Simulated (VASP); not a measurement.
# GW-BSE spectrum of AlAs

What does the electron-hole attraction do to the spectrum of AlAs? The cell is of the zinc-blende type, one of the forms listed for this formula. The start is a cell from a database of measured crystal structures.

Calculated with VASP 6.6.1; PBE; plane waves and PAW (Al_GW, As_GW), in the first sound run; inputs show where later runs differ.

### Step 1. Set-up

Symmetry: F-43m, No. 216, cubic system. Conventional cell: a = 5.661 Å, b = 5.661 Å, c = 5.661 Å, α = 90.00°, β = 90.00°, γ = 90.00°. Nearest to Al lie 4 As at 2.45 Å. Nearest to As lie 4 Al at 2.45 Å. Farther neighbours are not listed.

Coordinates:

```xyz
2
Lattice="0.0000 2.8304 2.8304 2.8304 0.0000 2.8304 2.8304 2.8304 0.0000" Properties=species:S:1:pos:R:3 pbc="T T T"
Al    0.0000    0.0000    0.0000
As    1.4152    1.4152    1.4152
```

### Step 2. Ground state

The orbitals come from a self-consistent PBE run with a tight EDIFF and a narrow smearing. KPOINTS_OPT adds the bands along a path, which shows whether the mesh holds the band edges.

Input file INCAR:

```
SYSTEM = AlAs
PREC = Accurate
ENCUT = 300
EDIFF = 1E-08
NELM = 100
ISMEAR = 0
SIGMA = 0.01
LREAL = .FALSE.
ALGO = Normal
GGA = PE
NBANDS = 10
LORBIT = 11
LWAVE = .TRUE.
LCHARG = .FALSE.
KPAR = 8
```

Input file POSCAR:

```
AlAs
1.0
    0.0000000000      2.8304000000      2.8304000000
    2.8304000000      0.0000000000      2.8304000000
    2.8304000000      2.8304000000      0.0000000000
Al As
1 1
Direct
    0.0000000000      0.0000000000      0.0000000000
    0.2500000000      0.2500000000      0.2500000000
```

Input file KPOINTS:

```
Automatic mesh
0
Gamma
6 6 6
0 0 0
```

Input file KPOINTS_OPT:

```
Line mode
12
Line-mode
Reciprocal
  0.00000000   0.00000000   0.00000000 GAMMA
  0.50000000   0.00000000   0.50000000 X

  0.50000000   0.00000000   0.50000000 X
  0.50000000   0.25000000   0.75000000 W

  0.50000000   0.25000000   0.75000000 W
  0.37500000   0.37500000   0.75000000 K

  0.37500000   0.37500000   0.75000000 K
  0.00000000   0.00000000   0.00000000 GAMMA

  0.00000000   0.00000000   0.00000000 GAMMA
  0.50000000   0.50000000   0.50000000 L

  0.50000000   0.50000000   0.50000000 L
  0.62500000   0.25000000   0.62500000 U

  0.62500000   0.25000000   0.62500000 U
  0.50000000   0.25000000   0.75000000 W

  0.50000000   0.25000000   0.75000000 W
  0.50000000   0.50000000   0.50000000 L

  0.50000000   0.50000000   0.50000000 L
  0.37500000   0.37500000   0.75000000 K

  0.62500000   0.25000000   0.62500000 U
  0.50000000   0.00000000   0.50000000 X
```

The projector-augmented-wave data sets are Al_GW and As_GW (PBE family, release 64).

Launch:

```bash
$ mpirun -np 8 vasp_std
```

The program printed:

```text
[banner, memory and clock lines left out]
running    8 mpi-ranks, on    1 nodes
 distrk:  each k-point on    1 cores,    8 groups
 distr:  one band on    1 cores,    1 groups

 POSCAR found type information on POSCAR AlAs
 POSCAR found :  2 types and       2 ions
|                                                                             |
|           W    W    AA    RRRRR   N    N  II  N    N   GGGG   !!!           |
|           W    W   A  A   R    R  NN   N  II  NN   N  G    G  !!!           |
|           W    W  A    A  R    R  N N  N  II  N N  N  G       !!!           |
|           W WW W  AAAAAA  RRRRR   N  N N  II  N  N N  G  GGG   !            |
|           WW  WW  A    A  R   R   N   NN  II  N   NN  G    G                |
|           W    W  A    A  R    R  N    N  II  N    N   GGGG   !!!           |
|                                                                             |
|     For optimal performance we recommend to set                             |
|       NCORE = 2 up to number-of-cores-per-socket                            |
|     NCORE specifies how many cores store one orbital (NPAR=cpu/NCORE).      |
|     This setting can greatly improve the performance of VASP for DFT.       |
|     The default, NCORE=1 might be grossly inefficient on modern             |
|     multi-core architectures or massively parallel machines. Do your        |
|     Unfortunately you need to use the default for GW and RPA                |
|     calculations (for HF NCORE is supported but not extensively tested      |
|     yet).                                                                   |
|                                                                             |

 LDA part: xc-table for (Slater+PW92), standard interpolation
 POSCAR, INCAR and KPOINTS ok, starting setup
 FFT: planning ... GRIDC
 FFT: planning ... GRID_SOFT
 FFT: planning ... GRID
 WAVECAR not read
 entering main loop
       N       E                     dE             d eps       ncg     rms          rms(c)
DAV:   1     0.869669586093E+01    0.86967E+01   -0.28873E+03   320   0.481E+02
DAV:   2    -0.895227288942E+01   -0.17649E+02   -0.17006E+02   446   0.749E+01
DAV:   3    -0.958901956855E+01   -0.63675E+00   -0.63621E+00   388   0.153E+01
DAV:   4    -0.959782274552E+01   -0.88032E-02   -0.88024E-02   470   0.171E+00
DAV:   5    -0.959787970916E+01   -0.56964E-04   -0.56962E-04   360   0.127E-01    0.274E+00
DAV:   6    -0.940488854837E+01    0.19299E+00   -0.34686E-01   350   0.233E+00    0.150E+00
DAV:   7    -0.937071934219E+01    0.34169E-01   -0.17534E-01   386   0.180E+00    0.465E-01
DAV:   8    -0.937146876122E+01   -0.74942E-03   -0.12951E-02   346   0.583E-01    0.575E-02
DAV:   9    -0.937165744976E+01   -0.18869E-03   -0.52918E-04   402   0.133E-01    0.261E-02
DAV:  10    -0.937173022461E+01   -0.72775E-04   -0.11981E-04   370   0.609E-02    0.500E-03
DAV:  11    -0.937173243715E+01   -0.22125E-05   -0.16255E-05   388   0.186E-02    0.443E-03
DAV:  12    -0.937173160485E+01    0.83230E-06   -0.40876E-06   354   0.857E-03    0.359E-04
DAV:  13    -0.937173164003E+01   -0.35183E-07   -0.23432E-07   376   0.274E-03    0.236E-04
DAV:  14    -0.937173161868E+01    0.21351E-07   -0.13219E-08   374   0.660E-04    0.786E-05
DAV:  15    -0.937173163459E+01   -0.15911E-07   -0.92931E-10   196   0.151E-04    0.220E-05
DAV:  16    -0.937173164060E+01   -0.60032E-08   -0.24662E-10   184   0.883E-05
   1 F= -.93717316E+01 E0= -.93717316E+01  d E =-.140082E-44
 Start KPOINTS_OPT (optional k-point list driver)
k-point batch [1-16\120]
       N       E                     dE             ncg
DAV:   1     0.187452696576E+03   -0.18975E+04      320
DAV:   2    -0.105035625741E+03   -0.29249E+03      498
DAV:   3    -0.112739345621E+03   -0.77037E+01      426
DAV:   4    -0.112795575459E+03   -0.56230E-01      424
DAV:   5    -0.112796595782E+03   -0.10203E-02      442
DAV:   6    -0.112796631039E+03   -0.35256E-04      450
DAV:   7    -0.112796631218E+03   -0.17931E-06      448
DAV:   8    -0.112796631219E+03   -0.12746E-08      414
[...]
k-point batch [113-120\120]
       N       E                     dE             ncg
DAV:   1     0.183695648114E+04   -0.16922E+04      160
DAV:   2     0.170968343425E+04   -0.12727E+03      226
DAV:   3     0.170562072988E+04   -0.40627E+01      258
DAV:   4     0.170560617493E+04   -0.14555E-01      204
DAV:   5     0.170560610206E+04   -0.72869E-04      256
DAV:   6     0.170560610157E+04   -0.48743E-06      212
DAV:   7     0.170560610157E+04   -0.14413E-08      260
 writing wavefunctions
```

It took 2.2 s on 8 MPI ranks of Intel Xeon Platinum 8559C (Emerald Rapids), shared host; peak memory 1.1 GiB; 13 s of CPU time.

Lines that name or quote the potential files are left out of all logs, and their timing lines are given in words.

Parts of OUTCAR (step 2):

```text
ion  position               nearest neighbor table
   1  0.000  0.000  0.000-   2 2.45   2 2.45   2 2.45   2 2.45
   2  0.250  0.250  0.250-   1 2.45   1 2.45   1 2.45   1 2.45

  LATTYP: Found a face centered cubic cell.
 ALAT       =     5.6608000000

 Subroutine GETGRP returns: Found 24 space group operations
 (whereof 24 operations were pure point group operations)

The static configuration has the point symmetry T_d .

 Found     16 irreducible k-points:

   k-points           NKPTS =     16   k-points in BZ     NKDIM =     16   number of bands    NBANDS=     10

   dimension x,y,z NGX =    24 NGY =   24 NGZ =   24
   dimension x,y,z NGXF=    48 NGYF=   48 NGZF=   48

   ENCUT  =  300.0 eV  22.05 Ry    4.70 a.u.   5.65  5.65  5.65*2*pi/ulx,y,z

   NELECT =       8.0000    total number of electrons

 k-points in reciprocal lattice and weights: Automatic mesh
   0.00000000  0.00000000  0.00000000       0.005
   0.16666667  0.00000000  0.00000000       0.037
   0.33333333  0.00000000  0.00000000       0.037
   0.50000000  0.00000000  0.00000000       0.019
   0.16666667  0.16666667  0.00000000       0.028
   0.33333333  0.16666667  0.00000000       0.111
   0.50000000  0.16666667  0.00000000       0.111
  -0.33333333  0.16666667  0.00000000       0.111
  -0.16666667  0.16666667  0.00000000       0.056
[...]
-0.33333333  0.33333333  0.16666667       0.111
  -0.33333333  0.50000000  0.16666667       0.056

 average (electrostatic) potential at core
       1 -53.9673       2 -50.0331

 E-fermi :   3.5274

 k-point     1 :       0.0000    0.0000    0.0000
  band No.  band energies     occupation
      1      -8.4377      2.00000
      2       3.4305      2.00000
      3       3.4305      2.00000
      4       3.4305      2.00000
      5       5.4773      0.00000
      6       7.7140      0.00000
      7       7.7140      0.00000
      8       7.7140      0.00000
      9      12.2960      0.00000
    ...

 k-point     2 :       0.1667    0.0000    0.0000
  band No.  band energies     occupation
      1      -8.1692      2.00000
      2       1.3327      2.00000
      3       3.1670      2.00000
      4       3.1670      2.00000
      5       6.2486      0.00000
      6       8.1506      0.00000
      7       8.1506      0.00000
      8       8.6208      0.00000
      9      11.6616      0.00000
    ...

 k-point     3 :       0.3333    0.0000    0.0000
  band No.  band energies     occupation
      1      -7.4895      2.00000
      2      -1.0645      2.00000
      3       2.7659      2.00000
      4       2.7659      2.00000
      5       5.7928      0.00000
      6       8.2894      0.00000
      7       8.2894      0.00000
      8      10.9284      0.00000
      9      12.4724      0.00000
    ...

  Total        0.7640657      0.7640657      0.7640657      0.0000000      0.0000000      0.0000000
  in kB       26.9940359     26.9940359     26.9940359      0.0000000      0.0000000      0.0000000
  external PRESSURE =      26.9940359 kB  Pullay stress =       0.0000000 kB

  energy-cutoff  :      300.00
  volume of cell :       45.35
      direct lattice vectors                 reciprocal lattice vectors
     0.000000000  2.830400000  2.830400000    -0.176653477  0.176653477  0.176653477
     2.830400000  0.000000000  2.830400000     0.176653477 -0.176653477  0.176653477
     2.830400000  2.830400000  0.000000000     0.176653477  0.176653477 -0.176653477

 POSITION                                       TOTAL-FORCE (eV/Angst)
 -----------------------------------------------------------------------------------
      0.00000      0.00000      0.00000         0.000000      0.000000      0.000000
      1.41520      1.41520      1.41520        -0.000000     -0.000000     -0.000000
 -----------------------------------------------------------------------------------
    total drift:                               -0.000002     -0.000002     -0.000002

  FREE ENERGIE OF THE ION-ELECTRON SYSTEM (eV)
  ---------------------------------------------------
  free  energy   TOTEN  =        -9.3717316406 eV

  energy  without entropy=       -9.3717316406  energy(sigma->0) =       -9.37173164

 total charge
# of ion       s       p       d       tot
------------------------------------------
    1        0.479   0.464   0.071   1.014
    2        1.172   1.657   0.024   2.854
--------------------------------------------------
tot          1.651   2.121   0.095   3.868

[... 3 further parts left out ...]
```

Numbers from this step:

* free energy (TOTEN): -9.372 eV
* Fermi energy: 3.527 eV
* pressure: 2.699 GPa
* least gap on mesh and path: 1.432 eV
* least direct gap on mesh and path: 2.047 eV

The highest empty bands on the path are converged less tightly, to about 0.1 eV. Electronic bands along the path, in eV, zero at the valence-band top; v1 is the highest filled band, c1 the lowest empty one:

| point | v3 | v2 | v1 | c1 | c2 | c3 | c4 |
| --- | --- | --- | --- | --- | --- | --- | --- |
| Γ | 0.00 | 0.00 | 0.00 | 2.05 | 4.28 | 4.28 | 4.28 |
| 0.55 of the way | -3.52 | -1.48 | -1.48 | 2.40 | 3.56 | 7.19 | 7.19 |
| X | -5.43 | -2.18 | -2.18 | 1.43 | 2.29 | 10.33 | 10.33 |
| 0.45 of the way | -5.31 | -2.63 | -2.50 | 2.33 | 3.22 | 8.40 | 9.12 |
| W | -5.09 | -3.18 | -2.83 | 4.33 | 5.64 | 5.70 | 6.05 |
| 0.55 of the way | -5.14 | -3.34 | -2.25 | 3.00 | 5.06 | 6.84 | 7.52 |
| K | -5.18 | -3.42 | -1.80 | 2.23 | 4.97 | 8.17 | 8.32 |
| 0.45 of the way | -3.96 | -2.25 | -0.57 | 3.68 | 5.15 | 5.35 | 5.96 |
| Γ | 0.00 | 0.00 | 0.00 | 2.05 | 4.28 | 4.28 | 4.28 |
| 0.45 of the way | -3.05 | -0.42 | -0.42 | 2.68 | 4.88 | 4.88 | 6.10 |
| L | -5.58 | -0.83 | -0.83 | 2.14 | 4.68 | 4.68 | 7.75 |
| 0.45 of the way | -5.37 | -2.29 | -1.19 | 3.01 | 4.80 | 5.67 | 7.89 |
| U | -5.18 | -3.42 | -1.80 | 2.23 | 4.97 | 8.17 | 8.32 |
| 0.55 of the way | -5.13 | -3.31 | -2.39 | 3.28 | 5.10 | 6.58 | 7.23 |
| W | -5.09 | -3.18 | -2.83 | 4.33 | 5.64 | 5.70 | 6.05 |
| 0.55 of the way | -5.31 | -2.51 | -1.43 | 3.56 | 4.21 | 6.35 | 7.81 |
| L | -5.58 | -0.83 | -0.83 | 2.14 | 4.68 | 4.68 | 7.75 |
| 0.45 of the way | -5.37 | -2.29 | -1.19 | 3.01 | 4.80 | 5.67 | 7.89 |
| K | -5.18 | -3.42 | -1.80 | 2.23 | 4.97 | 8.17 | 8.32 |
| jump to U | -5.18 | -3.42 | -1.80 | 2.23 | 4.97 | 8.17 | 8.32 |
| 0.55 of the way | -5.37 | -2.64 | -2.10 | 1.75 | 2.89 | 9.64 | 9.69 |
| X | -5.43 | -2.18 | -2.18 | 1.43 | 2.29 | 10.33 | 10.33 |

Of the projections kept (Al, As), the largest for each band there; the rest of the weight can lie on other orbitals:

```
point       v3       v2       v1       c1       c2       c3       c4
    Γ  As 0.84  As 0.84  As 0.84  As 0.61  Al 0.76  Al 0.76  Al 0.76
    X  Al 0.57  As 0.72  As 0.72  Al 0.55  Al 0.65  Al 0.50  Al 0.50
    W  Al 0.61  As 0.75  As 0.67  As 0.77  As 0.56  Al 0.64  Al 0.65
    K  Al 0.59  As 0.71  As 0.73  Al 0.59  As 0.55  As 0.51  Al 0.57
    Γ  As 0.84  As 0.84  As 0.84  As 0.61  Al 0.76  Al 0.76  Al 0.76
    L  As 0.51  As 0.77  As 0.77  Al 0.58  Al 0.65  Al 0.65  As 0.71
```

The electronic bands as a text plot (rows in eV, shown from -5.6 to 4.3 only):

```
    4.1 |++ +       +++         +++                ++++       +
    3.7 |  + +              +++                  +   +
    3.3 |   + +        +   +   +                      +
    2.8 | +    +   ++     +     +   ++     +++  +         ++   +
    2.4 |+   +  +++     ++       + +  ++  +   ++       + +  ++  +
    2.0 |     +    +              +     ++              +     +
    1.6 |      ++++                                            ++
    1.2 |
    0.8 |
    0.4 |
    0.0 |*                     ******
   -0.4 |***                 ** **   ***
   -0.9 | * *               *  *   *    ****           ***
   -1.3 |                 **    *           **       *** ***
   -1.7 |  * **          *    *     *      *  **            **
   -2.1 |   *  ****     *    * *                *   * *   *   ***
   -2.5 |          **  *             *      *    * * *     *   *
   -2.9 |           ***     *                *    *
   -3.3 |            *******  *               *******       ***
   -3.7 |    *                        *
   -4.1 |     *              *         *
   -4.5 |      *            *
   -5.0 |       *    ***  **                  * *****        *
   -5.4 |        ****   **              ****** *     ******** ***
         Γ       X    W  K        Γ      L     U  W     L   K|U X
```

The cell has a gap of 1.43 eV on mesh and path and a pressure of +2.7 GPa, which holds the misfit of the given cell and coordinates with this functional, and any error of cutoff, mesh and data sets. Spin-orbit coupling is left out, which can shift or reorder these edges.

### Step 3. Empty bands

ALGO = Exact makes the empty bands from the converged ground state in one step. LOPTICS writes the k-derivatives of the orbitals (WAVEDER), which give the long-wavelength limit of the screening.

Input file INCAR:

```
SYSTEM = AlAs
PREC = Accurate
ENCUT = 300
ISMEAR = 0
SIGMA = 0.01
LREAL = .FALSE.
GGA = PE
NBANDS = 104
ALGO = Exact
NELM = 1
LWAVE = .TRUE.
LCHARG = .FALSE.
LOPTICS = .TRUE.
NEDOS = 1000
CSHIFT = 0.1
```

POSCAR is that of step 2.

KPOINTS is that of step 2.

Launch:

```bash
$ mpirun -np 8 vasp_std
```

The program printed:

```text
[banner, memory and clock lines left out]
running    8 mpi-ranks, on    1 nodes
 distrk:  each k-point on    8 cores,    1 groups
 distr:  one band on    1 cores,    8 groups

 POSCAR found type information on POSCAR AlAs
 POSCAR found :  2 types and       2 ions
 [... a notice as in an earlier step ...]

 LDA part: xc-table for (Slater+PW92), standard interpolation
 found WAVECAR, reading the header
  number of bands has changed, file:    10 present:   104
  trying to continue reading WAVECAR, but it might fail
 POSCAR, INCAR and KPOINTS ok, starting setup
 FFT: planning ... GRIDC
 FFT: planning ... GRID_SOFT
 FFT: planning ... GRID
 reading WAVECAR
 random initialization beyond band           10
 the WAVECAR file was read successfully
 initial charge from wavefunction
 entering main loop
       N       E                     dE             d eps       ncg     rms          rms(c)
DIA:   1    -0.937173163936E+01   -0.93717E+01    0.00000E+00     0   0.000E+00
   1 F= -.93717316E+01 E0= -.93717316E+01  d E =-.800588E-79
 writing wavefunctions
 optical routines
 imaginary and real dielectric function
 recalculating local potential from charge density
 direction            1
 direction            2
 direction            3
```

Wall time 2.4 s (8 MPI ranks); peak memory 0.92 GiB; 13 s of CPU time.

OUTCAR, selected parts (step 3):

```text
The static configuration has the point symmetry T_d .

 Found     16 irreducible k-points:

   k-points           NKPTS =     16   k-points in BZ     NKDIM =     16   number of bands    NBANDS=    104

   NELECT =       8.0000    total number of electrons

 E-fermi :   3.5619

 k-point     1 :       0.0000    0.0000    0.0000
  band No.  band energies     occupation
      1      -8.4377      2.00000
      2       3.4305      2.00000
      3       3.4305      2.00000
      4       3.4305      2.00000
      5       5.4773      0.00000
      6       7.7140      0.00000
      7       7.7140      0.00000
      8       7.7140      0.00000
      9      12.2959      0.00000
    ...

 k-point     3 :       0.3333    0.0000    0.0000
  band No.  band energies     occupation
      1      -7.4895      2.00000
      2      -1.0645      2.00000
      3       2.7659      2.00000
      4       2.7659      2.00000
      5       5.7928      0.00000
      6       8.2894      0.00000
      7       8.2894      0.00000
      8      10.9285      0.00000
      9      12.4724      0.00000
    ...

  Total        0.7640409      0.7640409      0.7640409      0.0000000      0.0000000      0.0000000
  in kB       26.9931617     26.9931617     26.9931617      0.0000000      0.0000000      0.0000000
  external PRESSURE =      26.9931617 kB  Pullay stress =       0.0000000 kB

 POSITION                                       TOTAL-FORCE (eV/Angst)
 -----------------------------------------------------------------------------------
      0.00000      0.00000      0.00000        -0.000000     -0.000000      0.000000
      1.41520      1.41520      1.41520         0.000000      0.000000     -0.000000
 -----------------------------------------------------------------------------------
    total drift:                               -0.000002     -0.000002     -0.000002

  FREE ENERGIE OF THE ION-ELECTRON SYSTEM (eV)
  ---------------------------------------------------
  free  energy   TOTEN  =        -9.3717316394 eV

  energy  without entropy=       -9.3717316394  energy(sigma->0) =       -9.37173164

 plasma frequency squared (from intraband transitions) (eV^2)
  --------------------------------------------------------------------------------------
       0.000      -0.000      -0.000
      -0.000       0.000       0.000
       0.000       0.000       0.000

[... 11 parts as in an earlier step ...]

[... 1 further part left out ...]
```

The gap is read on the k-mesh alone, so it is an upper bound where the band edges lie off the mesh.

Numbers from this step:

| Item | Value |
| --- | --- |
| gap on the k-mesh | 1.432 eV |
| least direct gap on the k-mesh | 2.047 eV |

WAVECAR now holds 104 bands for 8 electrons. Its independent-particle dielectric tensor has xx, yy, zz = 11.5, 11.5, 11.5 on this mesh, which isn't tested for convergence in mesh or bands and lacks local fields.

[end of part 1 of 3]

[Lines on the potential files, build, host, timing and source positions are cut from VASP's logs without a mark.]

[Logs are printed without paths, hosts, clocks, repeated set-up lines and the standing remarks that a program may print on its own settings, such as how far it seeks lower states.]

[Hosts, paths, dates, database ids (printed as entryN), source tags and the programs' standing remarks are cut or masked in the printed files.]

[Pressures printed for these runs are not shown converged in the cutoff: they can be off by several GPa and have the wrong sign.]

[In band tables of VASP the shares of atoms and orbitals are scaled to a sum of 1 inside the atoms' spheres.]
